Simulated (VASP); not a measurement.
# ZrHg (P4/mmm) in VASP: notebook

The runs below take ZrHg through single point, with r2SCAN.

Program: VASP 6.6.1. These are calculated values, not measurements. Logs are shortened: lines on timing, memory, paths and dates and some standing lists are left out, and cuts for length are marked.

## 1. The cell of the first run

Symmetry: P4/mmm, No. 123, tetragonal system. The conventional cell has a = 3.076 Å, b = 3.076 Å, c = 4.207 Å, α = 90.00°, β = 90.00°, γ = 90.00°. Within 4.0 Å of Zr (site symmetry 4/mmm) lie 8 Hg at 3.03 Å and 4 Zr at 3.08 Å. Within 4.0 Å of Hg (site symmetry 4/mmm) lie 8 Zr at 3.03 Å and 4 Hg at 3.08 Å.

## 2. Single point, r2SCAN

Contents of POSCAR:

```
ZrHg
1.0
    3.0756565600      0.0000000000      0.0000000000
    0.0000000000      3.0756565600      0.0000000000
    0.0000000000      0.0000000000      4.2072970200
Zr Hg
1 1
Direct
    0.5000000000      0.5000000000      0.5000000000
    0.0000000000      0.0000000000      0.0000000000
```

Contents of INCAR.step1:

```
SYSTEM = ZrHg
ALGO     = Normal         ! electronic algorithm
EDIFF    = 1E-5           ! SCF threshold, eV
ENCUT    = 600            ! plane-wave cutoff, eV
GGA      = PE             ! functional
GGA_COMPAT= .False.      
ISMEAR   = -1             ! smearing method
LASPH    = .True.         ! aspherical terms in the spheres
LCHARG   = .False.        ! write CHGCAR
LREAL    = .False.        ! projectors in reciprocal space
LWAVE    = .True.         ! write WAVECAR
NBANDS   = 23             ! bands
NELM     = 120            ! most SCF steps
PREC     = Accurate       ! precision mode
SIGMA    = 0.1            ! smearing width, eV
```

Contents of INCAR.step2:

```
SYSTEM = ZrHg
ALGO     = Normal         ! electronic algorithm
EDIFF    = 1E-6           ! SCF threshold, eV
ENCUT    = 600            ! plane-wave cutoff, eV
GGA_COMPAT= .False.      
ISIF     = 2              ! what is computed and relaxed
ISMEAR   = -1             ! smearing method
ISTART   = 1            
LASPH    = .True.         ! aspherical terms in the spheres
LCHARG   = .False.        ! write CHGCAR
LMIXTAU  = .True.       
LREAL    = .False.        ! projectors in reciprocal space
LWAVE    = .False.        ! write WAVECAR
METAGGA  = R2SCAN         ! meta-GGA
NBANDS   = 23             ! bands
NELM     = 120            ! most SCF steps
PREC     = Accurate       ! precision mode
SIGMA    = 0.1            ! smearing width, eV
```

Contents of KPOINTS:

```
k-points
0
Gamma
  11 11 8
  0 0 0
```

Potentials or basis: VASP PAW PBE potentials, release 64 (Zr_sv, Hg_sv_GW).

Started as:

```bash
$ cat potpaw_PBE.64/Zr_sv/POTCAR potpaw_PBE.64/Hg_sv_GW/POTCAR > POTCAR
$ cp INCAR.step1 INCAR
$ mpirun -np 1 vasp_std > vasp.out
$ cp INCAR.step2 INCAR
$ mpirun -np 1 vasp_std > vasp.out
```

OUTCAR:

```text
SYSTEM = ZrHg
   EDIFF = 1E-6
   ENCUT = 600
   ISIF = 2
   ISMEAR = -1
   ISTART = 1
   LASPH = .True.
   LREAL = .False.
   METAGGA = R2SCAN
   NELM = 120
   PREC = Accurate

 ion  position               nearest neighbor table
   1  0.500  0.500  0.500-   2 3.03   2 3.03   2 3.03   2 3.03   2 3.03   2 3.03   2 3.03   2 3.03

   2  0.000  0.000  0.000-   1 3.03   1 3.03   1 3.03   1 3.03   1 3.03   1 3.03   1 3.03   1 3.03

  LATTYP: Found a simple tetragonal cell.
 ALAT       =     3.0756565600
 C/A-ratio  =     1.3679345980

  Lattice vectors:

 A1 = (   3.0756565600,   0.0000000000,   0.0000000000)
 A2 = (   0.0000000000,   3.0756565600,   0.0000000000)
 A3 = (   0.0000000000,   0.0000000000,   4.2072970200)

Analysis of symmetry for initial positions (statically):
=====================================================================
 Subroutine PRICEL returns:
 Original cell was already a primitive cell.

 Routine SETGRP: Setting up the symmetry group for a
 simple tetragonal supercell.

 Subroutine GETGRP returns: Found 16 space group operations
 (whereof 16 operations were pure point group operations)
 out of a pool of 16 trial point group operations.

The static configuration has the point symmetry D_4h.

Analysis of symmetry for dynamics (positions and initial velocities):
=====================================================================
 Subroutine PRICEL returns:
 Original cell was already a primitive cell.

 Routine SETGRP: Setting up the symmetry group for a
 simple tetragonal supercell.

 Subroutine GETGRP returns: Found 16 space group operations
 (whereof 16 operations were pure point group operations)
 out of a pool of 16 trial point group operations.

The dynamic configuration has the point symmetry D_4h.

 Subroutine INISYM returns: Found 16 space group operations
 (whereof 16 operations are pure point group operations),
 and found     1 'primitive' translations

----------------------------------------------------------------------------------------

                                     Primitive cell

  volume of cell :      39.7996

  direct lattice vectors                    reciprocal lattice vectors
     3.075656560  0.000000000  0.000000000     0.325133831  0.000000000  0.000000000
     0.000000000  3.075656560  0.000000000     0.000000000  0.325133831  0.000000000
     0.000000000  0.000000000  4.207297020     0.000000000  0.000000000  0.237682292

  length of vectors
     3.075656560  3.075656560  4.207297020     0.325133831  0.325133831  0.237682292

  position of ions in fractional coordinates (direct lattice)
     0.500000000  0.500000000  0.500000000
     0.000000000  0.000000000  0.000000000

  ion indices of the primitive-cell ions
   primitive index   ion index
                 1           1
                 2           2

----------------------------------------------------------------------------------------

 KPOINTS: k-points

Automatic generation of k-mesh.
 Grid dimensions read from file:
 generate k-points for:   11   11    8

 Generating k-lattice:

  Cartesian coordinates                     Fractional coordinates (reciprocal lattice)
     0.029557621  0.000000000  0.000000000     0.090909091  0.000000000  0.000000000
     0.000000000  0.029557621  0.000000000     0.000000000  0.090909091  0.000000000
     0.000000000  0.000000000  0.029710287     0.000000000  0.000000000  0.125000000

  Length of vectors
     0.029557621  0.029557621  0.029710287

  Shift w.r.t. Gamma in fractional coordinates (k-lattice)
     0.000000000  0.000000000  0.000000000

 Subroutine IBZKPT returns following result:
 ===========================================

 Found    105 irreducible k-points:

 Following reciprocal coordinates:
            Coordinates               Weight
  0.000000  0.000000  0.000000      1.000000
  0.090909  0.000000  0.000000      4.000000
  0.181818  0.000000  0.000000      4.000000
  0.272727  0.000000  0.000000      4.000000
  0.363636  0.000000  0.000000      4.000000
  0.454545  0.000000  0.000000      4.000000
[... 16 lines left out ...]
  0.090909  0.000000  0.125000      8.000000
  0.181818  0.000000  0.125000      8.000000
 [... further k-points ...]
   k-points           NKPTS =    105   k-points in BZ     NKDIM =    105   number of bands    NBANDS=     23
   number of dos      NEDOS =    301   number of ions     NIONS =      2
   total plane-waves  NPLWV =  28224
   dimension x,y,z NGX =    28 NGY =   28 NGZ =   36
   dimension x,y,z NGXF=    56 NGYF=   56 NGZF=   72
   ions per type =               1   1
   NGX,Y,Z   is equivalent  to a cutoff of  15.13, 15.13, 14.22 a.u.
   NGXF,Y,Z  is equivalent  to a cutoff of  30.27, 30.27, 28.45 a.u.
 SYSTEM =  ZrHg
   PREC   = accura    normal or accurate (medium, high low for compatibility)
   ISTART =      1    job   : 0-new  1-cont  2-samecut
   ICHARG =      0    charge: 1-file 2-atom 10-const
   ISPIN  =      1    spin polarized calculation?
   LNONCOLLINEAR =      F non collinear calculations
   LSORBIT =      F    spin-orbit coupling
   LASPH  =      T    aspherical Exc in radial PAW
   ENCUT  =  600.0 eV  44.10 Ry    6.64 a.u.   6.14  6.14  8.40*2*pi/ulx,y,z
   NELM   =    120;   NELMIN=  2; NELMDL=  0     # of ELM steps
   EDIFF  = 0.1E-05   stopping-criterion for ELM
   LREAL  =      F    real-space projection
   EDIFFG = 0.1E-04   stopping-criterion for IOM
   NSW    =      0    number of steps for IOM
   IBRION =     -1    ionic relax: 0-MD 1-quasi-New 2-CG
   NFREE  =      0    steps in history (QN), initial steepest desc. (CG)
   ISIF   =      2    stress and relaxation
   ISYM   =      2    0-nonsym 1-usesym 2-fastsym
   POTIM  = 0.5000    time-step for ionic-motion
   TEBEG  =    0.0;   TEEND  =   0.0 temperature during run
   PSTRESS=    0.0 pullay stress
   NELECT =      32.0000    total number of electrons
   NUPDOWN=      -1.0000    fix difference up-down
   EMIN   =  10.00;   EMAX   =-10.00  energy-range for DOS
   EFERMI =   0.00;   METHOD = LEGACY
   ISMEAR =    -1;   SIGMA  =   0.10  broadening in eV -4-tet -1-fermi 0-gaus
   EFERMI_NEDOS =   21; number of points for ismear=-14 and -15
   IALGO  =     38    algorithm
   IMIX   =      4    mixing-type and parameters
     AMIX     =   0.40;   BMIX     =  1.00
     AMIX_MAG =   1.60;   BMIX_MAG =  1.00
  volume/ion in A,a.u.               =      19.90       134.29
  Fermi-wavevector in a.u.,A,eV,Ry     =   1.522294  2.876719 31.529856  2.317379
  Thomas-Fermi vector in A             =   2.630893
   LORBIT       =      0    0 simple, 1 ext, 2 COOP (PROOUT), +10 PAW based schemes
   METAGGA = R2SCAN    functional components
   LHFCALC =     F    Hartree Fock is set to
   AEXX    =    0.0000 exact exchange contribution
   IVDW    =     0    specifies the selected vdW correction
   LEPSILON=     F    determine dielectric tensor
   LRPA    =     F    only Hartree local field effects (RPA)
 non-spin polarized calculation
  energy-cutoff  :      600.00
  volume of cell :       39.80
 maximum number of plane-waves:      1348
 NGX is ok and might be reduce to    28
   NGX = 13   NGY = 13   NGZ = 17

 number of electron      32.0000008 magnetization

 Free energy of the ion-electron system (eV)
  ---------------------------------------------------
  ext. energy  EPLUGINS =         0.00000000
  ---------------------------------------------------
  free energy    TOTEN  =       -72.49627670 eV

  energy without entropy =      -72.44242429  energy(sigma->0) =      -72.46935050

 E-fermi :   9.5285     XC(G=0): -13.1294

 val. band max:        9.5190276774   @ k =   0.2727   0.2727   0.3750
 cond. band min:       9.5286508940   @ k =   0.1818   0.1818   0.5000
 fundamental gap:      0.0096232166
 Fermi energy:         9.5284821750

 k-point     1 :       0.0000    0.0000    0.0000
  band No.  band energies     occupation
      1    -108.6002      2.00000
      2     -56.2941      2.00000
      3     -56.2727      2.00000
      4     -56.2727      2.00000
      5     -41.0453      2.00000
      6     -18.5466      2.00000
[... 15 lines left out ...]
     22      18.1136      0.00000
     23      18.9213      0.00000

 k-point     2 :       0.0909    0.0000    0.0000
  band No.  band energies     occupation
      1    -108.6001      2.00000
      2     -56.2939      2.00000
      3     -56.2757      2.00000
      4     -56.2724      2.00000
      5     -41.0387      2.00000
      6     -18.5400      2.00000
[... 15 lines left out ...]
     22      18.6156      0.00000
     23      19.4627      0.00000

 k-point     3 :       0.1818    0.0000    0.0000
  band No.  band energies     occupation
      1    -108.5999      2.00000
      2     -56.2932      2.00000
      3     -56.2840      2.00000
      4     -56.2718      2.00000
      5     -41.0209      2.00000
      6     -18.5221      2.00000
[... 15 lines left out ...]
     22      19.5355      0.00000
     23      19.7786      0.00000

 k-point     4 :       0.2727    0.0000    0.0000
  band No.  band energies     occupation
      1    -108.5996      2.00000
      2     -56.2948      2.00000
      3     -56.2923      2.00000
      4     -56.2710      2.00000
      5     -40.9974      2.00000
      6     -18.4987      2.00000
[... 15 lines left out ...]
     22      19.1453      0.00000
     23      21.2843      0.00000

 k-point     5 :       0.3636    0.0000    0.0000
  band No.  band energies     occupation
      1    -108.5994      2.00000
      2     -56.3047      2.00000
      3     -56.2914      2.00000
      4     -56.2703      2.00000
      5     -40.9757      2.00000
      6     -18.6275      2.00000
[... 434 lines left out ...]
 k-point    22 :       0.0000    0.0000    0.1250
  band No.  band energies     occupation
      1    -108.6002      2.00000
      2     -56.2942      2.00000
      3     -56.2727      2.00000
      4     -56.2727      2.00000
      5     -41.0448      2.00000
      6     -18.5563      2.00000
[... 15 lines left out ...]
     22      18.6859      0.00000
     23      19.7291      0.00000

 k-point    23 :       0.0909    0.0000    0.1250
  band No.  band energies     occupation
      1    -108.6001      2.00000
      2     -56.2940      2.00000
      3     -56.2757      2.00000
      4     -56.2724      2.00000
      5     -41.0382      2.00000
      6     -18.5492      2.00000
[... 15 lines left out ...]
     22      19.1010      0.00000
     23      20.2314      0.00000

 k-point    24 :       0.1818    0.0000    0.1250
  band No.  band energies     occupation
      1    -108.5999      2.00000
      2     -56.2933      2.00000
      3     -56.2840      2.00000
      4     -56.2718      2.00000
      5     -41.0205      2.00000
      6     -18.5301      2.00000
[... 15 lines left out ...]
     22      20.1098      0.00000
     23      20.3913      0.00000

 [... further k-points ...]

------------------------ aborting loop because EDIFF is reached ----------------------------------------

  FORCE on cell =-STRESS in cart. coord.  units (eV):
  Direction    XX          YY          ZZ          XY          YZ          ZX
  --------------------------------------------------------------------------------------
  -------------------------------------------------------------------------------------
  Total        1.8865380      1.8865380      1.9726206      0.0000000      0.0000000      0.0000000
  in kB       75.9446703     75.9446703     79.4100200      0.0000000      0.0000000      0.0000000
  external PRESSURE =      77.0997869 kB  Pullay stress =       0.0000000 kB

 VOLUME and BASIS-vectors are now :
 -----------------------------------------------------------------------------
  energy-cutoff  :      600.00
  volume of cell :       39.80
      direct lattice vectors                 reciprocal lattice vectors
     3.075656560  0.000000000  0.000000000     0.325133831  0.000000000  0.000000000
     0.000000000  3.075656560  0.000000000     0.000000000  0.325133831  0.000000000
     0.000000000  0.000000000  4.207297020     0.000000000  0.000000000  0.237682292

 POSITION                                       TOTAL-FORCE (eV/Angst)
 -----------------------------------------------------------------------------------
      1.53783      1.53783      2.10365         0.000000      0.000000      0.000000
      0.00000      0.00000      0.00000         0.000000      0.000000      0.000000
 -----------------------------------------------------------------------------------
    total drift:                                0.000000      0.000000      0.000000

  FREE ENERGIE OF THE ION-ELECTRON SYSTEM (eV)
  ---------------------------------------------------
  free  energy   TOTEN  =       -72.4962767047 eV

  energy  without entropy=      -72.4424242923  energy(sigma->0) =      -72.46935050
```

Wall time 15 min (1 thread of AMD EPYC 7R43 (Zen 3), shared host); peak memory 0.26 GiB.

What came out:

* Free energy: -72.4963 eV
* Pressure: 7.7 GPa
* Band gap on the k mesh: zero (bands 16 and 17 overlap by 1.53 eV)

Stress tensor (GPa, compression positive):
```
7.59 0.00 0.00
0.00 7.59 0.00
0.00 0.00 7.94
```

Levels at points of the mesh, in eV from the Fermi level:
```tsv
k point	band 13	band 14	band 15	band 16	band 17	band 18	band 19	band 20
(0.00, 0.00, 0.00)	-7.58	-7.08	-1.01	-0.60	1.37	3.78	3.78	5.03
(0.00, 0.00, 0.50)	-7.07	-6.81	-4.84	-1.40	1.30	2.27	2.27	4.90
```

Caveat: the cell stands under pressure; the PAW data sets were made with another functional, which shifts forces and pressure a little; spin-orbit coupling is left out, which moves the levels of the heavy elements.

(Continued in part 2 of 2.)
